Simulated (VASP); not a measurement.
# VCo (Pm-3m) in VASP: notebook, part 2 of 3

VASP 6.6.1.

**3. Single point, PBEsol+D3(BJ), collinear spin, ferromagnetic start**

The input, INCAR:

```
SYSTEM = VCo
PREC     = Accurate       ! precision mode
ENCUT    = 520            ! plane-wave cutoff, eV
EDIFF    = 1E-7           ! SCF threshold, eV
ISMEAR   = -1             ! smearing method
SIGMA    = 0.1            ! smearing width, eV
LREAL    = .False.        ! projectors in reciprocal space
LASPH    = .True.         ! aspherical terms in the spheres
NELM     = 150            ! most SCF steps
ALGO     = Normal         ! electronic algorithm
ISIF     = 2              ! what is computed and relaxed
LWAVE    = .False.        ! write WAVECAR
LCHARG   = .False.        ! write CHGCAR
ISPIN    = 2              ! spin polarisation
MAGMOM   = 0.28 1.04      ! initial moments
LORBIT   = 11             ! projections on sites
NUPDOWN  = 1.2            ! fixed moment
LMAXMIX  = 4              ! l up to which the mixer works
GGA      = PS             ! functional
IVDW     = 12             ! dispersion correction
NBANDS   = 22             ! bands
```

The input, KPOINTS:

```
regular mesh
0
Gamma
  10 10 10
  0 0 0
```

The input, POSCAR:

```
VCo
1.0
    2.8904280000      0.0000000000      0.0000000000
    0.0000000000      2.8904280000      0.0000000000
    0.0000000000      0.0000000000      2.8904280000
V Co
1 1
Direct
    0.0000000000      0.0000000000      0.0000000000
    0.5000000000      0.5000000000      0.5000000000
```

Potentials or basis: VASP PAW PBE potentials, release 64 (V_sv, Co).

Started as:

```console
cat potpaw_PBE.64/V_sv/POTCAR potpaw_PBE.64/Co/POTCAR > POTCAR
mpirun -np 1 vasp_std > vasp.out
```

OUTCAR:

```text
SYSTEM = VCo
   PREC = Accurate
   ENCUT = 520
   EDIFF = 1E-7
   ISMEAR = -1
   LREAL = .False.
   LASPH = .True.
   NELM = 150
   ISIF = 2
   ISPIN = 2
   LORBIT = 11
   NUPDOWN = 1.2
   GGA = PS
   IVDW = 12
 IVDW          = 12

 ion  position               nearest neighbor table
   1  0.000  0.000  0.000-   2 2.50   2 2.50   2 2.50   2 2.50   2 2.50   2 2.50   2 2.50   2 2.50

   2  0.500  0.500  0.500-   1 2.50   1 2.50   1 2.50   1 2.50   1 2.50   1 2.50   1 2.50   1 2.50

  LATTYP: Found a simple cubic cell.
 ALAT       =     2.8904280000

  Lattice vectors:

 A1 = (   2.8904280000,   0.0000000000,   0.0000000000)
 A2 = (   0.0000000000,   2.8904280000,   0.0000000000)
 A3 = (   0.0000000000,   0.0000000000,   2.8904280000)

Analysis of symmetry for initial positions (statically):
=====================================================================
 Subroutine PRICEL returns:
 Original cell was already a primitive cell.

 Routine SETGRP: Setting up the symmetry group for a
 simple cubic supercell.

 Subroutine GETGRP returns: Found 48 space group operations
 (whereof 48 operations were pure point group operations)
 out of a pool of 48 trial point group operations.

The static configuration has the point symmetry O_h .

Analysis of symmetry for dynamics (positions and initial velocities):
=====================================================================
 Subroutine PRICEL returns:
 Original cell was already a primitive cell.

 Routine SETGRP: Setting up the symmetry group for a
 simple cubic supercell.

 Subroutine GETGRP returns: Found 48 space group operations
 (whereof 48 operations were pure point group operations)
 out of a pool of 48 trial point group operations.

The dynamic configuration has the point symmetry O_h .

Analysis of structural, dynamic, and magnetic symmetry:
=====================================================================
 Subroutine PRICEL returns:
 Original cell was already a primitive cell.

 Routine SETGRP: Setting up the symmetry group for a
 simple cubic supercell.

 Subroutine GETGRP returns: Found 48 space group operations
 (whereof 48 operations were pure point group operations)
 out of a pool of 48 trial point group operations.

The overall configuration has the point symmetry O_h .

 Subroutine INISYM returns: Found 48 space group operations
 (whereof 48 operations are pure point group operations),
 and found     1 'primitive' translations

----------------------------------------------------------------------------------------

                                     Primitive cell

  volume of cell :      24.1483

  direct lattice vectors                    reciprocal lattice vectors
     2.890428000  0.000000000  0.000000000     0.345969524  0.000000000  0.000000000
     0.000000000  2.890428000  0.000000000     0.000000000  0.345969524  0.000000000
     0.000000000  0.000000000  2.890428000     0.000000000  0.000000000  0.345969524

  length of vectors
     2.890428000  2.890428000  2.890428000     0.345969524  0.345969524  0.345969524

  position of ions in fractional coordinates (direct lattice)
     0.000000000  0.000000000  0.000000000
     0.500000000  0.500000000  0.500000000

[... 67 lines left out ...]
   PREC   = accura    normal or accurate (medium, high low for compatibility)
   ISTART =      0    job   : 0-new  1-cont  2-samecut
   ICHARG =      2    charge: 1-file 2-atom 10-const
   ISPIN  =      2    spin polarized calculation?
   LNONCOLLINEAR =      F non collinear calculations
   LSORBIT =      F    spin-orbit coupling
   LASPH  =      T    aspherical Exc in radial PAW
   ENCUT  =  520.0 eV  38.22 Ry    6.18 a.u.   5.37  5.37  5.37*2*pi/ulx,y,z
   NELM   =    150;   NELMIN=  2; NELMDL= -5     # of ELM steps
   EDIFF  = 0.1E-06   stopping-criterion for ELM
   LREAL  =      F    real-space projection
   EDIFFG = 0.1E-05   stopping-criterion for IOM
   NSW    =      0    number of steps for IOM
   IBRION =     -1    ionic relax: 0-MD 1-quasi-New 2-CG
   NFREE  =      0    steps in history (QN), initial steepest desc. (CG)
   ISIF   =      2    stress and relaxation
   ISYM   =      2    0-nonsym 1-usesym 2-fastsym
   POTIM  = 0.5000    time-step for ionic-motion
   TEBEG  =    0.0;   TEEND  =   0.0 temperature during run
   PSTRESS=    0.0 pullay stress
   NELECT =      22.0000    total number of electrons
   NUPDOWN=       1.2000    fix difference up-down
   EMIN   =  10.00;   EMAX   =-10.00  energy-range for DOS
   EFERMI =   0.00;   METHOD = LEGACY
   ISMEAR =    -1;   SIGMA  =   0.10  broadening in eV -4-tet -1-fermi 0-gaus
   EFERMI_NEDOS =   21; number of points for ismear=-14 and -15
   IALGO  =     38    algorithm
   IMIX   =      4    mixing-type and parameters
     AMIX     =   0.40;   BMIX     =  1.00
     AMIX_MAG =   1.60;   BMIX_MAG =  1.00
  volume/ion in A,a.u.               =      12.07        81.48
  Fermi-wavevector in a.u.,A,eV,Ry     =   1.587036  2.999064 34.268786  2.518685
  Thomas-Fermi vector in A             =   2.686256
   LORBIT       =     11    0 simple, 1 ext, 2 COOP (PROOUT), +10 PAW based schemes
   GGA     = PS    functional components
   LHFCALC =     F    Hartree Fock is set to
   AEXX    =    0.0000 exact exchange contribution
   IVDW    =    12    specifies the selected vdW correction
   LEPSILON=     F    determine dielectric tensor
   LRPA    =     F    only Hartree local field effects (RPA)
 spin polarized calculation
  energy-cutoff  :      520.00
  volume of cell :       24.15
 maximum number of plane-waves:       672
 NGX is ok and might be reduce to    24
   NGX = 11   NGY = 11   NGZ = 11

 number of electron      22.0000004 magnetization       1.2000019

 Free energy of the ion-electron system (eV)
  ---------------------------------------------------
  ext. energy  EPLUGINS =         0.00000000
  ---------------------------------------------------
  free energy    TOTEN  =       -17.50296565 eV

  energy without entropy =      -17.37592599  energy(sigma->0) =      -17.43944582

 E-fermi :  10.4566     XC(G=0): -13.3451

 val. band max:       10.4543344414   @ k =   0.4000   0.2000   0.1000
 cond. band min:      10.3085562202   @ k =   0.1000   0.1000   0.1000
 fundamental gap:     -0.1457782212
 Fermi energy:        10.3071551075

 spin component 1

 k-point     1 :       0.0000    0.0000    0.0000
  band No.  band energies     occupation
      1     -54.0592      1.00000
      2     -27.8786      1.00000
      3     -27.8786      1.00000
      4     -27.8786      1.00000
      5       2.1063      1.00000
      6       5.7785      1.00000
[... 589 lines left out ...]
     21      28.9933      0.00000
     22      29.4546      0.00000

 [... further k-points ...]

 spin component 2

 k-point     1 :       0.0000    0.0000    0.0000
  band No.  band energies     occupation
      1     -53.7516      1.00000
      2     -27.5756      1.00000
      3     -27.5756      1.00000
      4     -27.5756      1.00000
      5       2.2050      1.00000
      6       6.4485      1.00000
[... 589 lines left out ...]
     21      29.1455      0.00000
     22      29.6544      0.00000

 [... further k-points ...]

------------------------ aborting loop because EDIFF is reached ----------------------------------------

 Edisp (eV)   -1.03710

 E8    (eV) :    -0.7049

  FORCE on cell =-STRESS in cart. coord.  units (eV):
  Direction    XX          YY          ZZ          XY          YZ          ZX
  --------------------------------------------------------------------------------------
  -------------------------------------------------------------------------------------
  Total      -2.39734    -2.39734    -2.39734    -0.00000     0.00000     0.00000
  in kB    -159.05758  -159.05758  -159.05758    -0.00000     0.00000     0.00000
  external pressure =     -159.06 kB  Pullay stress =        0.00 kB

 VOLUME and BASIS-vectors are now :
 -----------------------------------------------------------------------------
  energy-cutoff  :      520.00
  volume of cell :       24.15
      direct lattice vectors                 reciprocal lattice vectors
     2.890428000  0.000000000  0.000000000     0.345969524  0.000000000  0.000000000
     0.000000000  2.890428000  0.000000000     0.000000000  0.345969524  0.000000000
     0.000000000  0.000000000  2.890428000     0.000000000  0.000000000  0.345969524

 POSITION                                       TOTAL-FORCE (eV/Angst)
 -----------------------------------------------------------------------------------
      0.00000      0.00000      0.00000         0.000000      0.000000      0.000000
      1.44521      1.44521      1.44521         0.000000      0.000000      0.000000
 -----------------------------------------------------------------------------------
    total drift:                                0.000000      0.000000     -0.000000

  FREE ENERGIE OF THE ION-ELECTRON SYSTEM (eV)
  ---------------------------------------------------
  free  energy   TOTEN  =       -18.5400658558 eV

  energy  without entropy=      -18.4130261937  energy(sigma->0) =      -18.47654602

 total charge

# of ion       s       p       d       tot
------------------------------------------
    1        2.324   6.249   2.990  11.563
    2        0.534   0.524   7.303   8.361
--------------------------------------------------
tot          2.857   6.773  10.293  19.924

 magnetization (x)

# of ion       s       p       d       tot
------------------------------------------
    1       -0.001  -0.008   0.299   0.291
    2        0.017   0.002   0.890   0.909
--------------------------------------------------
tot          0.016  -0.006   1.190   1.200
```

Wall time 2.4 min (1 thread of AMD EPYC 7R43 (Zen 3), shared host); peak memory 0.15 GiB.

What came out:

| Item | Value |
| --- | --- |
| Free energy | -18.5401 eV |
| Pressure | -15.9 GPa |
| Net moment | 1.20 μB per cell |
| Site moments | V +0.29; Co +0.91 μB |
| Valence electrons inside the program's atomic spheres | V 11.56; Co 8.36 |
| Dispersion energy per atom | -0.519 eV |

Caveat: three body term missing; the cell stands under tension; the PAW data sets were made with another functional, which shifts forces and pressure a little; the total moment is fixed, so each spin has its own Fermi level and the state may be an excited one.

**4. Single point, PBEsol+D3(BJ), collinear spin, ferromagnetic start**

The input, INCAR:

```
ALGO     = Normal         # electronic algorithm
EDIFF    = 1E-7           # SCF threshold, eV
ENCUT    = 520            # plane-wave cutoff, eV
GGA      = PS             # functional
ISIF     = 2              # what is computed and relaxed
ISMEAR   = -1             # smearing method
ISPIN    = 2              # spin polarisation
IVDW     = 12             # dispersion correction
LASPH    = True           # aspherical terms in the spheres
LCHARG   = False          # write CHGCAR
LMAXMIX  = 4              # l up to which the mixer works
LORBIT   = 11             # projections on sites
LREAL    = False          # projectors in reciprocal space
LWAVE    = False          # write WAVECAR
MAGMOM   = 0.94 1.51      # initial moments
NBANDS   = 22             # bands
NELM     = 150            # most SCF steps
NUPDOWN  = 2.4            # fixed moment
PREC     = Accurate       # precision mode
SIGMA    = 0.1            # smearing width, eV
```

The input, KPOINTS:

```
k-points
0
Gamma
  10 10 10
```

POSCAR is that of step 3.

Started as:

```console
cat potpaw_PBE.64/V_sv/POTCAR potpaw_PBE.64/Co/POTCAR > POTCAR
mpirun -np 1 vasp_std > vasp.out
```

Wall time 1.9 min (1 thread of AMD EPYC 7R43 (Zen 3), shared host); peak memory 0.15 GiB.

The run converged. Its results:

| Property | Result |
| --- | --- |
| Free energy | -18.4369 eV |
| Pressure | -11.4 GPa |
| Net moment | 2.40 μB per cell |
| Site moments | V +0.93; Co +1.35 μB |
| Valence electrons inside the program's atomic spheres | V 11.59; Co 8.35 |
| Dispersion energy per atom | -0.519 eV |

Caveat: three body term missing; the cell stands under tension; the PAW data sets were made with another functional, which shifts forces and pressure a little; the total moment is fixed, so each spin has its own Fermi level and the state may be an excited one.

**5. Single point, PBEsol+D3(BJ), collinear spin, ferromagnetic start**

The input, INCAR:

```
SYSTEM = VCo
  ALGO = Normal
  EDIFF = 1E-6
  ENCUT = 520
  GGA = PS
  ISIF = 2
  ISMEAR = -1
  ISPIN = 2
  IVDW = 12
  LASPH = .True.
  LCHARG = .True.
  LELF = .True.
  LMAXMIX = 4
  LORBIT = 11
  LREAL = .False.
  LVHAR = .True.
  LWAVE = .False.
  MAGMOM = 1.55 1.95
  NBANDS = 22
  NELM = 150
  NUPDOWN = 3.6
  PREC = Accurate
  SIGMA = 0.1
```

The input, KPOINTS:

```
k-points
0
Gamma
  10 10 10
  0 0 0
```

POSCAR is that of step 4.

Started as:

```console
cat potpaw_PBE.64/V_sv/POTCAR potpaw_PBE.64/Co/POTCAR > POTCAR
mpirun -np 1 vasp_std > vasp.out
```

It took 99 s on 1 thread of AMD EPYC 7R43 (Zen 3), shared host; peak memory 0.15 GiB.

The run converged. Its results:

| Item | Value |
| --- | --- |
| Free energy | -17.6580 eV |
| Pressure | -1.1 GPa |
| Net moment | 3.60 μB per cell |
| Site moments | V +1.54; Co +1.78 μB |
| Valence electrons inside the program's atomic spheres | V 11.64; Co 8.32 |
| Dispersion energy per atom | -0.519 eV |

Caveat: three body term missing; the PAW data sets were made with another functional, which shifts forces and pressure a little; the total moment is fixed, so each spin has its own Fermi level and the state may be an excited one.

[end of part 2 of 3]
